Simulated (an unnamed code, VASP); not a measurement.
**Al3GaH12O12 in two plane-wave programs**

Aim: how closely do two programs agree when they are given the same cell, functional and k mesh? Of the first pair: The structure shown is the start of the unnamed-code relaxation below; VASP solves that cell, so the two are compared at the walk's first step.

Method: plane waves, with VASP 6.6.1 beside it; PBE with D3(BJ), in the unnamed code.

### 1. Set-up

The cell holds 28 atoms: 3 Al, 1 Ga, 12 H and 12 O. Cell: a = 5.073 Å, b = 5.149 Å, c = 7.269 Å, α = 90.0°, β = 90.0°, γ = 90.0°. It derives from AlH3O3 (delta-Al(OH)3). As first built, before any earlier steps moved the atoms or strained the cell (in the runner's words): kind solid solution; parent AlH3O3; parent_space_group P2_12_12_1; supercell [[1, 0, 0], [0, 1, 0], [0, 0, 1]]; change 1 of 4 Al replaced by Ga at random; atoms 28.

### 2. The unnamed code: relaxation, PBE with D3(BJ)

The unnamed code runs on its PAW soft_1 files.

The two programs are compared at the cell with which this relaxation starts, whose forces are those of its first step.

The input, input.yaml:

```yaml
crystal:
  lattice:
    - [5.072905, 0.0, 0.0]
    - [0.0, 5.149277, 0.0]
    - [0.0, 0.0, 7.269091]
  atoms:
    - { symbol: Al, position: [0.737492, 0.506468, 0.501391] }
    - { symbol: Al, position: [0.243836, 0.997006, 0.49585] }
    - { symbol: Al, position: [0.764748, 0.496725, 0.000811] }
    - { symbol: Ga, position: [0.250318, 0.011132, 0.0003] }
    - { symbol: H, position: [0.570497, 0.169809, 0.701978] }
    - { symbol: H, position: [0.08246, 0.313903, 0.30459] }
    - { symbol: H, position: [0.427359, 0.684246, 0.797338] }
    - { symbol: H, position: [0.923662, 0.832549, 0.200728] }
    - { symbol: H, position: [0.21728, 0.444329, 0.017823] }
    - { symbol: H, position: [0.708059, 0.042958, 0.975474] }
    - { symbol: H, position: [0.78516, 0.948303, 0.479193] }
    - { symbol: H, position: [0.293982, 0.547261, 0.526538] }
    - { symbol: H, position: [0.03734, 0.196577, 0.750131] }
    - { symbol: H, position: [0.525299, 0.304852, 0.241112] }
    - { symbol: H, position: [0.969879, 0.691591, 0.750648] }
    - { symbol: H, position: [0.462825, 0.823628, 0.24335] }
    - { symbol: O, position: [0.578634, 0.178362, 0.558243] }
    - { symbol: O, position: [0.069568, 0.318042, 0.43147] }
    - { symbol: O, position: [0.435517, 0.680545, 0.943414] }
    - { symbol: O, position: [0.929321, 0.816004, 0.060025] }
    - { symbol: O, position: [0.592817, 0.176518, 0.945716] }
    - { symbol: O, position: [0.082133, 0.315961, 0.056302] }
    - { symbol: O, position: [0.412804, 0.687527, 0.55092] }
    - { symbol: O, position: [0.918834, 0.821211, 0.45382] }
    - { symbol: O, position: [0.130854, 0.03834, 0.754667] }
    - { symbol: O, position: [0.63008, 0.471433, 0.254269] }
    - { symbol: O, position: [0.860541, 0.527684, 0.750371] }
    - { symbol: O, position: [0.362096, 0.974088, 0.255716] }
kpoints:
  mp_grid: { grid: [2, 2, 2] }
scf:
  occupations: { method: fermi_dirac, width: 0.05 }
hamiltonian:
  xc: pbe
  dispersion: d3bj
  pseudopotentials: { kind: paw, paw: { folder: soft_1 } }
output:
  forces: true
  stress: true
relax:
  f_tol: 0.03
  max_steps: 100
  escape_saddle: false
  cell: { stress_tol: 0.3, fix: [] }
```

The run is started by

```
$ dft run input.yaml --threads 4 --pin off --max-ram 14336MiB --backend cpu --events-out ev --progress --plain --runs-dir out
```

Numbers of over 12 decimals in the logs are rounded to 6 here.

Output:

```text
Engine: dft, aarch64-unknown-linux-gnu
Pseudopotentials: kind: paw
Pseudopotential: Al, paw, valence charge 3, recommended cutoff 420 eV (normal), soft_1/Al.paw
Pseudopotential: Ga, paw, valence charge 13, recommended cutoff 420 eV (normal), soft_1/Ga.paw
Pseudopotential: H, paw, valence charge 1, recommended cutoff 420 eV (normal), soft_1/H.paw
Pseudopotential: O, paw, valence charge 6, recommended cutoff 420 eV (normal), soft_1/O.paw
Functional definition: PBE
  parameter kappa = 0.804
  parameter beta = 0.066725
  exchange = pbe_x(kappa = kappa, mu = beta*pi^2/3)
  correlation = pbe_c(beta = beta)
Crystal: 28 atoms, lattice volume = 189.882 Å³
Basis set: ecut = 420 eV, 3705 PW (Γ), exchange–correlation on 72×72×100 points (8 copies of the dense FFT grid, shifted against one another)
Bands: 81, of which v1, the nominal top of the filled ones, is band 53 counted from 1 (52 counted from 0)
Symmetry: 1 space group operations
Space group: P1 (ITA 1), of the structure as read, at distance tolerance 5.7e-5 Å
k-points: 8
Non-local potential: Al, projectors of the file, l = 0: 2, l = 1: 2, l = 2: 1
Non-local potential: Ga, projectors of the file, l = 0: 2, l = 1: 2, l = 2: 3, l = 3: 1
Non-local potential: H, projectors of the file, l = 0: 2, l = 1: 1
Non-local potential: O, projectors of the file, l = 0: 2, l = 1: 2, l = 2: 1
PAW form: soft (Blöchl's): semilocal exchange-correlation on the pseudo side does not see the compensation charge
PAW one-centre angular grid: Al, 110 points (default); XC on 64 Gauss nodes
PAW one-centre angular grid: Ga, 590 points (default); XC on 64 Gauss nodes
PAW one-centre angular grid: H, 110 points (default); XC on 64 Gauss nodes
PAW one-centre angular grid: O, 110 points (default); XC on 64 Gauss nodes
Initial density: superposition of atomic densities (chi_scale 0.1, normalization cell, long waves kept (reshape's long-wave potential 0.50 eV rms))
Initial wavefunctions: pseudopotential atomic-orbital guess
Functional: x = pbe(κ = 0.804, μ = 0.219515), c = pbe(β = 0.066725)
SCF iter   1: F=—  HF=-12423.410439 eV  |F-HF|=—  |Δ(HF+E_count)|=         —  Δρ=1.49e-1  dr2=3.36e1  ethr=3.10e-3  ⟨swp⟩=6.5  Hψ=2882  notcnv=0  defer=42
preconditioner: auto → Resta (q_TF=auto, 2.476 Å⁻¹)  ε∞=2.8  [insulator: Δε(μ)=5.555 eV  Ē_g=20.638 eV  σ=0.050 eV  W_gap=1.00  n_scr=46 (ndim 8)  ℏωp=27.7 eV  f_vac=0.000  D(μ)=0.00/eV (n_scr^D=0)  ε∞_Penn≈2.8]
SCF iter   2: F=—  HF=-12414.853409 eV  |F-HF|=—  |Δ(HF+E_count)|=    8.56e0  Δρ=5.90e-2  dr2=6.01e0  ethr=3.10e-3  ⟨swp⟩=3.0  Hψ=1261  notcnv=0  defer=179
SCF iter   3: F=—  HF=-12413.162388 eV  |F-HF|=—  |Δ(HF+E_count)|=    1.69e0  Δρ=1.56e-2  dr2=4.59e-1  ethr=3.10e-3  ⟨swp⟩=2.9  Hψ=924  notcnv=0  defer=179
SCF iter   4: F=—  HF=-12413.095832 eV  |F-HF|=—  |Δ(HF+E_count)|=   6.66e-2  Δρ=6.52e-3  dr2=5.94e-2  ethr=4.33e-4  ⟨swp⟩=2.9  Hψ=1132  notcnv=0  defer=179
SCF iter   5: F=—  HF=-12413.100650 eV  |F-HF|=—  |Δ(HF+E_count)|=   4.82e-3  Δρ=1.58e-3  dr2=6.26e-3  ethr=5.60e-5  ⟨swp⟩=2.0  Hψ=842  notcnv=0  defer=179
SCF iter   6: F=—  HF=-12413.103432 eV  |F-HF|=—  |Δ(HF+E_count)|=   2.78e-3  Δρ=4.06e-4  dr2=3.96e-4  ethr=5.90e-6  ⟨swp⟩=2.0  Hψ=842  notcnv=0  defer=179
SCF iter   7: F=—  HF=-12413.103713 eV  |F-HF|=—  |Δ(HF+E_count)|=   2.81e-4  Δρ=1.43e-4  dr2=2.74e-5  ethr=3.74e-7  ⟨swp⟩=2.0  Hψ=892  notcnv=0  defer=179
SCF iter   8: F=—  HF=-12413.103801 eV  |F-HF|=—  |Δ(HF+E_count)|=   8.82e-5  Δρ=2.94e-5  dr2=1.04e-6  ethr=2.59e-8  ⟨swp⟩=2.0  Hψ=955  notcnv=0  defer=179
SCF iter   9: F=-12413.103801 eV  HF=-12413.103801 eV  |F-HF|=1.75e-10  |Δ(HF+E_count)|=   3.67e-8  Δρ=6.95e-6  dr2=5.53e-8  ethr=9.43e-11  ⟨swp⟩=5.9  Hψ=2316  notcnv=0
SCF 1 converged in 9 iterations: F = -12413.103801 eV  dr2 = 5.53e-8
  greatest PAW one-centre occupation: 0.998 electrons in one spin orbital (limit 2), on the Ga atom at site 3 (counted from 0), in its partial waves of l = 2
relax step   1: F+E_penalty+E_count = -12413.10380082 eV  Δ(F+E_penalty+E_count) = +0.000e0 eV  max|allowed force component| = 3.691e0 eV/Å  Δτ_max = 0.0000 Å  P = +6.809 GPa  Ω = 189.882 Å³  (9 SCF iters, dr2 threshold 1.00e-7 eV, accepted)
[...]
relax step   6: F+E_penalty+E_count = -12414.30039232 eV  Δ(F+E_penalty+E_count) = -2.242e-4 eV  max|allowed force component| = 1.017e-2 eV/Å  Δτ_max = 0.0130 Å  P = -0.034 GPa  Ω = 191.927 Å³  energy of the carried Pulay correction = -7.837e-3 eV  (6 SCF iters, dr2 threshold 3.33e-7 eV, accepted)
[...]
relax step   7: F+E_penalty+E_count = -12414.30948896 eV  Δ(F+E_penalty+E_count) = -9.097e-3 eV  max|allowed force component| = 9.959e-3 eV/Å  Δτ_max = 0.0000 Å  P = +0.033 GPa  Ω = 191.927 Å³  stress off target by 7.33e-2 GPa  SCF on the basis re-selected at this cell (its energy is not comparable with the rows above)  (4 SCF iters)
basis re-selected at this cell: Δ(F+E_penalty+E_count) = -9.097e-3 eV, ΔP = +0.067 GPa vs the last step (what re-selecting the basis moved, of the pressure what is left beyond the Pulay correction that the steps carried, after the strain that the cell walked since its last selection, with what the two solves' SCF thresholds leave and, on support functions, any second-order correction that the steps lacked; it is no m [...]
SCF converged after 4 iterations
Free energy (F): -12414.309489 eV
Harris-Foulkes:  -12414.309489 eV  (|F-HF|=1.53e-8)
Internal energy: -12414.309489 eV  (E = F + TS)
E sigma→0 (E₀):  -12414.309489 eV
Fermi energy:    6.708384 eV
--- Per-component energies (eV) ---
  E_band       = -335.745984
  E_kinetic    = 2401.258655
  E_local      = -6474.115309  (includes V_loc(G=0)·N_el)
  E_nonlocal   = 580.615067
  E_hartree    = 2758.789623
  E_xc         = -1146.961171
  E_vxc        = -1384.934778  (∫ρ·V_xc dr)
  E_paw        = -5378.465322  (= ΣΔE_a)
  E_vpaw       = -976.145053  (= ΣTr[D̂ρ^β])
  E_aug_tail   = -0.001962  (compensation charges beyond the density's cutoff)
  E_ewald      = -5152.164423
  E_disp       = -3.264646  (pairwise vdW)
  E_smearing   = -0.000000  (= −TS)
  E_closure    = -0.000000  (closes the sum)
  Σ components = -12414.309489   (vs F -12414.309489, Δ=0.00e0)
--- Forces (eV/Å), atoms counted from 1 ---
  atom   1  Al     0.00732985    -0.00098408    -0.00555747
  atom   2  Al    -0.00713071     0.00868600     0.00302058
  atom   3  Al     0.00517496    -0.00217668    -0.00490665
  atom   4  Ga     0.00033993     0.00354143    -0.00320943
  atom   5  H      0.00348726    -0.00093924     0.00633091
  atom   6  H      0.00419155    -0.00168916    -0.00101297
  atom   7  H      0.00032009     0.00080323     0.00270013
  atom   8  H     -0.00153607     0.00678289    -0.00250495
  atom   9  H     -0.00932382    -0.00238587    -0.00022645
  atom  10  H      0.00160075    -0.00424483    -0.00041076
  atom  11  H      0.00282578     0.00015219    -0.00000362
  atom  12  H     -0.00793241    -0.00995845     0.00396035
  atom  13  H     -0.00559982     0.00198375     0.00324110
  atom  14  H     -0.00514305    -0.00320744    -0.00109917
  atom  15  H      0.00280404     0.00120133    -0.00275222
  atom  16  H      0.00854070    -0.00677111     0.00052280
  atom  17  O      0.00240979     0.00202627     0.00030510
  atom  18  O     -0.00677268    -0.00031298     0.00531581
  atom  19  O      0.00296882     0.00357905    -0.00677407
  atom  20  O      0.00380543    -0.00155250    -0.00167386
  atom  21  O     -0.00235972    -0.00209761     0.00324699
  atom  22  O      0.00036509     0.00538531    -0.00008336
  atom  23  O      0.00137545     0.00400504    -0.00639843
  atom  24  O     -0.00333093     0.00335531     0.00179200
  atom  25  O      0.00097572     0.00039028    -0.00371744
  atom  26  O      0.00378404    -0.00093393     0.00140103
  atom  27  O     -0.00618807    -0.00009292     0.00461520
  atom  28  O      0.00301316    -0.00452186     0.00387225
  max |Σ_I F_I| component: 2.34e-5 eV/Å
--- Stress (GPa, compression-positive) ---
        0.073153      -0.001442       0.002274
       -0.001439       0.003785      -0.001025
        0.002276      -0.001027       0.022107
  P = ⅓ Tr σ = 0.0330 GPa (0.330 kbar)
--- Relaxed structure (6 steps of the walk, 6 accepted, 1 SCFs on fresh bases) ---
  F+E_penalty+E_count = -12414.30948896 eV   max|allowed force component| = 9.959e-3 eV/Å   (the final SCF, on the basis selected at the relaxed cell)
  cell:  # Å, volume = 191.9265 Å³
    - [5.107589, 0.000154963, 0.000854249]
    - [0.000157296, 5.150683, -0.011132]
    - [0.00122407, -0.015715, 7.295521]
  atoms:
    - { symbol: Al, position: [0.748117, 0.500403, 0.500401] }
    - { symbol: Al, position: [0.248322, 1.001621, 0.499809] }
    - { symbol: Al, position: [0.752215, 0.499080, 0.00067713] }
    - { symbol: Ga, position: [0.252581, 0.00144455, -0.000795812] }
    - { symbol: H, position: [0.585068, 0.168878, 0.700061] }
    - { symbol: H, position: [0.081406, 0.335530, 0.299604] }
    - { symbol: H, position: [0.419844, 0.661612, 0.795938] }
    - { symbol: H, position: [0.913619, 0.830637, 0.204250] }
    - { symbol: H, position: [0.214260, 0.464100, 0.020004] }
    - { symbol: H, position: [0.719299, 0.039189, 0.980884] }
    - { symbol: H, position: [0.787626, 0.957962, 0.478029] }
    - { symbol: H, position: [0.287432, 0.543600, 0.521715] }
    - { symbol: H, position: [0.033850, 0.208975, 0.749985] }
    - { symbol: H, position: [0.536501, 0.296692, 0.248537] }
    - { symbol: H, position: [0.961927, 0.705024, 0.745803] }
    - { symbol: H, position: [0.465567, 0.794849, 0.256021] }
    - { symbol: O, position: [0.573057, 0.182949, 0.563831] }
    - { symbol: O, position: [0.072797, 0.319739, 0.435946] }
    - { symbol: O, position: [0.427448, 0.668290, 0.933042] }
    - { symbol: O, position: [0.914342, 0.819030, 0.067212] }
    - { symbol: O, position: [0.596726, 0.178108, 0.937304] }
    - { symbol: O, position: [0.082340, 0.333477, 0.063194] }
    - { symbol: O, position: [0.415544, 0.679938, 0.560336] }
    - { symbol: O, position: [0.915471, 0.820870, 0.440247] }
    - { symbol: O, position: [0.125819, 0.040966, 0.743867] }
    - { symbol: O, position: [0.631349, 0.462881, 0.250501] }
    - { symbol: O, position: [0.867776, 0.538552, 0.749523] }
    - { symbol: O, position: [0.373093, 0.962654, 0.256262] }
```

Run time: 15 s. Hardware: 4 threads of Arm Neoverse V1, shared host; peak memory 0.67 GiB.

In the SCF lines HF is the Harris–Foulkes energy and dr2 the Hartree energy of the density residual, in eV; the loop may stop once dr2 is under the threshold and the program's other checks hold. Hψ counts applications of the Hamiltonian.

[end of part 1 of 3]

[Lines on the potential files, build, host, timing and source positions are cut from VASP's logs without a mark.]

[Logs are printed without paths, hosts, clocks, repeated set-up lines and the standing remarks that a program may print on its own settings, such as how far it seeks lower states.]

[Hosts, paths, dates, database ids (printed as entryN), source tags and the programs' standing remarks are cut or masked in the printed files.]

[VASP runs that did not converge can be left out without a line of their own.]
